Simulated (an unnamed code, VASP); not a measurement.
# Cross-check of Si2Ni between VASP and the unnamed code

One calculation is typed for both programs; each brings its own data sets. How far apart do they land? The cell is taken from a series of runs on this material, whose earlier steps may have relaxed, scaled, displaced or heated it; both programs get it as it stands.

Program: the unnamed code. Level of theory: plane waves, with VASP 6.6.1 beside it; PBEsol. Results are calculated unless marked as measured.

### Step 1. Starting point

The structure is tetragonal, space group I4/mmm (No. 139). The conventional cell has a = 3.925 Å, b = 3.925 Å, c = 5.174 Å, α = 90.00°, β = 90.00°, γ = 90.00°. Nearest to Si lie 4 Ni at 2.35 Å and 2 Si at 2.59 Å. Nearest to Ni lie 8 Si at 2.35 Å. Farther neighbours are not listed.

As a file:

```cif
data_structure
_symmetry_space_group_name_H-M 'P 1'
_symmetry_Int_Tables_number 1
_cell_length_a 3.7945
_cell_length_b 3.7945
_cell_length_c 3.9253
_cell_angle_alpha 58.852
_cell_angle_beta 58.852
_cell_angle_gamma 62.295
_cell_volume 39.87
loop_
_atom_site_label
_atom_site_type_symbol
_atom_site_fract_x
_atom_site_fract_y
_atom_site_fract_z
_atom_site_occupancy
Si1 Si 0.25000 0.25000 0.25000 1
Si2 Si 0.75000 0.75000 0.75000 1
Ni3 Ni 0.00000 0.00000 0.00000 1
```

### Step 2. The unnamed code: zone-centre phonons, PBEsol

The unnamed code runs on its PAW soft_1 files.

Second derivatives magnify differences that forces hide, and they need a tight electronic threshold.

input.yaml

```yaml
crystal:
  lattice:
    - [0.0, 2.7756375087, 2.5872388201]
    - [2.7756375087, 0.0, 2.5872388201]
    - [2.7756375087, 2.7756375087, 0.0]
  atoms:
    - { symbol: Si, position: [0.25, 0.25, 0.25] }
    - { symbol: Si, position: [0.75, 0.75, 0.75] }
    - { symbol: Ni, position: [0.0, 0.0, 0.0] }
kpoints:
  mp_grid: { grid: [16, 16, 16] }
hamiltonian:
  xc: pbesol
  pseudopotentials: { kind: paw, paw: { folder: soft_1 }, xc_functional: pbe }
scf:
  occupations: { method: methfessel_paxton, width: 0.2 }
output:
  eigenvalues: true
phonons:
  method: dfpt
```

Started as:

```
dft run input.yaml --threads 4 --pin off --max-ram 10240MiB --backend cpu --events-out ev --progress --plain --runs-dir out
```

Numbers of over 12 decimals in the logs are rounded to 6 here.

The program printed:

```text
zone centre: on kpoints.mp_grid the ground state, and the responses unless they are solved on pairs of k-points, stand on 621 of the mesh's 4096 k-points, reduced under 4 symmetry operations, with k and −k counted as one. Each operation leaves every solved displacement unchanged or reverses it
Engine: dft, x86_64-unknown-linux-gnu
Pseudopotentials: kind: paw
Pseudopotential: Si, paw, valence charge 4, recommended cutoff 420 eV (normal), soft_1/Si.paw
Pseudopotential: Ni, paw, valence charge 18, recommended cutoff 420 eV (normal), soft_1/Ni.paw
Functional definition: PBEsol
  exchange = pbesol_x
  correlation = pbesol_c
Crystal: 3 atoms, lattice volume = 39.865 Å³
Basis set: ecut = 420 eV, 789 PW (Γ), exchange–correlation on 54×54×54 points (8 copies of the dense FFT grid, shifted against one another)
Bands: 17, of which v1, the nominal top of the filled ones, is band 13 counted from 1 (12 counted from 0)
Symmetry: 16 space group operations
k-points: 621 of 4096 (irreducible under 4 space group operations, time reversal used)
Non-local potential: Si, projectors of the file, l = 0: 2, l = 1: 2, l = 2: 1
Non-local potential: Ni, projectors of the file, l = 0: 3, l = 1: 2, l = 2: 3, l = 3: 1
PAW form: soft (Blöchl's): semilocal exchange-correlation on the pseudo side does not see the compensation charge
PAW frozen core: Si, regenerated for the run's functional, and the local potential with it (the file was generated under x = pbe(κ = 0.804, μ = 0.219515), c = pbe(β = 0.066725))
PAW frozen core: Ni, regenerated for the run's functional, and the local potential with it (the file was generated under x = pbe(κ = 0.804, μ = 0.219515), c = pbe(β = 0.066725))
PAW one-centre angular grid: Si, 110 points (default); XC on 64 Gauss nodes
PAW one-centre angular grid: Ni, 590 points (default); XC on 64 Gauss nodes
Initial density: superposition of atomic densities (chi_scale 0.1, normalization cell, long waves kept (reshape's long-wave potential 0.00 eV rms))
Initial wavefunctions: pseudopotential atomic-orbital guess
Functional: x = pbesol(κ = 0.804, μ = 0.123457), c = pbesol(β = 0.046)
SCF iter   1: F=—  HF=-7050.161532 eV  |F-HF|=—  |Δ(HF+E_count)|=         —  Δρ=8.67e-2  dr2=3.92e0  ethr=3.10e-3  ⟨swp⟩=5.3  Hψ=53804  notcnv=0
preconditioner: auto → Kerker (q_TF=auto, 2.541 Å⁻¹)  [metal: Δε(μ)=0.011 eV  Ē_g=8.748 eV  σ=0.200 eV  W_gap=0.04  n_scr=14 (ndim 8)  ℏωp=25.0 eV  f_vac=0.000  D(μ)=0.76/eV (n_scr^D=0)]
SCF iter   2: F=—  HF=-7049.638502 eV  |F-HF|=—  |Δ(HF+E_count)|=   5.23e-1  S|Δr|=    0.00e0  Δρ=3.86e-2  dr2=1.07e0  ethr=3.10e-3  ⟨swp⟩=2.6  Hψ=19890  notcnv=0  defer=12
SCF iter   3: F=—  HF=-7049.333200 eV  |F-HF|=—  |Δ(HF+E_count)|=   3.05e-1  S|Δr|=    0.00e0  Δρ=2.31e-2  dr2=2.34e-1  ethr=3.10e-3  ⟨swp⟩=2.9  Hψ=20272  notcnv=0  defer=12
SCF iter   4: F=—  HF=-7049.297534 eV  |F-HF|=—  |Δ(HF+E_count)|=   3.57e-2  S|Δr|=    0.00e0  Δρ=9.89e-3  dr2=2.87e-2  ethr=8.99e-4  ⟨swp⟩=2.0  Hψ=17458  notcnv=0  defer=10
SCF iter   5: F=—  HF=-7049.296978 eV  |F-HF|=—  |Δ(HF+E_count)|=   5.57e-4  S|Δr|=    0.00e0  Δρ=4.89e-3  dr2=8.65e-3  ethr=1.10e-4  ⟨swp⟩=2.2  Hψ=14214  notcnv=0  defer=8
SCF iter   6: F=—  HF=-7049.296469 eV  |F-HF|=—  |Δ(HF+E_count)|=   5.09e-4  S|Δr|=    0.00e0  Δρ=2.36e-3  dr2=2.16e-3  ethr=3.33e-5  ⟨swp⟩=1.0  Hψ=10549  notcnv=0  defer=8
SCF iter   7: F=—  HF=-7049.296249 eV  |F-HF|=—  |Δ(HF+E_count)|=   2.20e-4  S|Δr|=    0.00e0  Δρ=3.91e-4  dr2=6.39e-5  ethr=8.32e-6  ⟨swp⟩=1.0  Hψ=10601  notcnv=0  defer=8
SCF iter   8: F=—  HF=-7049.296249 eV  |F-HF|=—  |Δ(HF+E_count)|=   4.17e-7  S|Δr|=    0.00e0  Δρ=3.25e-5  dr2=4.90e-7  ethr=2.46e-7  ⟨swp⟩=2.4  Hψ=15540  notcnv=0  defer=8
SCF iter   9: F=—  HF=-7049.296261 eV  |F-HF|=—  |Δ(HF+E_count)|=   1.23e-5  S|Δr|=    0.00e0  Δρ=6.81e-6  dr2=1.39e-8  ethr=1.88e-9  ⟨swp⟩=2.1  Hψ=16181  notcnv=0  defer=8
SCF iter  10: F=—  HF=-7049.296261 eV  |F-HF|=—  |Δ(HF+E_count)|=  2.78e-10  S|Δr|=    0.00e0  Δρ=1.12e-6  dr2=3.33e-10  ethr=5.34e-11  ⟨swp⟩=2.5  Hψ=17552  notcnv=0  defer=8
SCF iter  11: F=—  HF=-7049.296261 eV  |F-HF|=—  |Δ(HF+E_count)|=  1.86e-10  S|Δr|=    0.00e0  Δρ=4.33e-7  dr2=6.90e-11  ethr=1.28e-12  ⟨swp⟩=2.0  Hψ=16368  notcnv=0  defer=8
SCF iter  12: F=-7049.296261 eV  HF=-7049.296261 eV  |F-HF|=0.00e0  |Δ(HF+E_count)|=  1.82e-12  S|Δr|=    0.00e0  Δρ=7.62e-8  dr2=1.89e-12  ethr=1.00e-12  ⟨swp⟩=4.8  Hψ=49385  notcnv=0
SCF 1 converged in 12 iterations: F = -7049.296261 eV  dr2 = 1.89e-12
  greatest PAW one-centre occupation: 1.000 electrons in one spin orbital (limit 2), on the Ni atom at site 2 (counted from 0), in its partial waves of l = 1
DFPT response loops at Γ: preconditioner auto → Kerker (q_TF=auto, 2.541 Å⁻¹) (partly filled bands, converged f_vac=0.000); β = 1.00, the filter's whole step (`scf.mixing.beta` (0.50) is not read by the response loops under this deck's `scf.mixing.preconditioner`; to damp them name `kerker` or `kerker_dos`, under which they read `scf.mixing.beta`, and type it under 1.00, their step now; both keys bind the ground state too); Broyden in place of MSR1
SCF converged after 12 iterations
Stability not checked: this state was not tested for a lower state beside it, because cold or Methfessel-Paxton smearing, or corrected tetrahedra, fill the levels in a way that the test cannot read (fill_not_monotonic; see scf.lower_state_search)
Free energy (F): -7049.296261 eV
Harris-Foulkes:  -7049.296261 eV  (|F-HF|=0.00e0)
Internal energy: -7049.295892 eV  (E = F + TS)
E sigma→0 (E₀):  -7049.296169 eV
Entropy (-TS):   -0.000369 eV (-0.123 meV/atom)
Fermi energy:    12.903570 eV
--- Per-component energies (eV) ---
  E_band       = -350.460347
  E_kinetic    = 428.750199
  E_local      = -4216.351223  (includes V_loc(G=0)·N_el)
  E_nonlocal   = -75.339505
  E_hartree    = 2176.851992
  E_xc         = -227.977138
  E_vxc        = -246.348857  (∫ρ·V_xc dr)
  E_paw        = -2614.298901  (= ΣΔE_a)
  E_vpaw       = -594.875989  (= ΣTr[D̂ρ^β])
  E_aug_tail   = 0.000952  (compensation charges beyond the density's cutoff)
  E_ewald      = -2521.192678
  E_core_change = 0.260411  (= ΣΔE_core)
  E_smearing   = -0.000369  (= −TS)
  E_closure    = 0.000000  (closes the sum)
  Σ components = -7049.296261   (vs F -7049.296261, Δ=0.00e0)
--- Band table (eV; the first three rows and the last of 621) ---
  k-point 0: bands = [... 9 lower, 9.5781, 12.6214, 14.0711, 14.9156, 14.9156, 14.9583, 14.9583, 15.6619]
  k-point 1: bands = [... 9 lower, 9.5663, 12.5539, 13.6797, 14.3431, 14.3538, 15.4248, 15.4913, 16.2565]
  k-point 2: bands = [... 9 lower, 9.5356, 12.0280, 13.4725, 13.7655, 13.8479, 15.6883, 15.6915, 16.7189]
  k-point 620: bands = [... 9 lower, 9.4117, 9.4117, 9.6675, 9.8711, 12.2364, 14.0318, 20.8243, 20.9777]
--- Phonons (Γ-DFPT): 4 representative perturbations + reference, on 621 of 4096 k-points (Σ response iterations 12) ---
  k mesh reduced under 4 symmetry operations, with k and −k counted as one. Each operation leaves every solved displacement unchanged or reverses it
  ASR residual: 4.220e-5 → 0.000e0 eV/Å²; symmetrization residual: 9.305e-7 eV/Å²
  ASR residual per site (eV/Å²): 5.20e-6 5.20e-6 4.22e-5
  Γ frequencies (cm⁻¹): 0.00 0.00 0.00 291.57 291.57 292.23 300.01 300.01 379.93
  non-analytic LO–TO correction: not included (Born effective charges unavailable; polar crystals: no LO–TO splitting at Γ)
```

Run time: 2.7 min. Hardware: 4 threads of Intel Xeon at 2.50GHz (Skylake/Cascade Lake), shared host; peak memory 1.5 GiB.

Reading the cycles: dr2 is the Hartree energy of the density residual (eV), the measure of convergence; HF is the Harris–Foulkes estimate of the energy, which meets the free energy F at convergence.

[end of part 1 of 2]

[Lines on the potential files, build, host, timing and source positions are cut from VASP's logs without a mark.]

[Logs are printed without paths, hosts, clocks, repeated set-up lines and the standing remarks that a program may print on its own settings, such as how far it seeks lower states.]

[Hosts, paths, dates, database ids (printed as entryN), source tags and the programs' standing remarks are cut or masked in the printed files.]

[VASP runs that did not converge can be left out without a line of their own.]
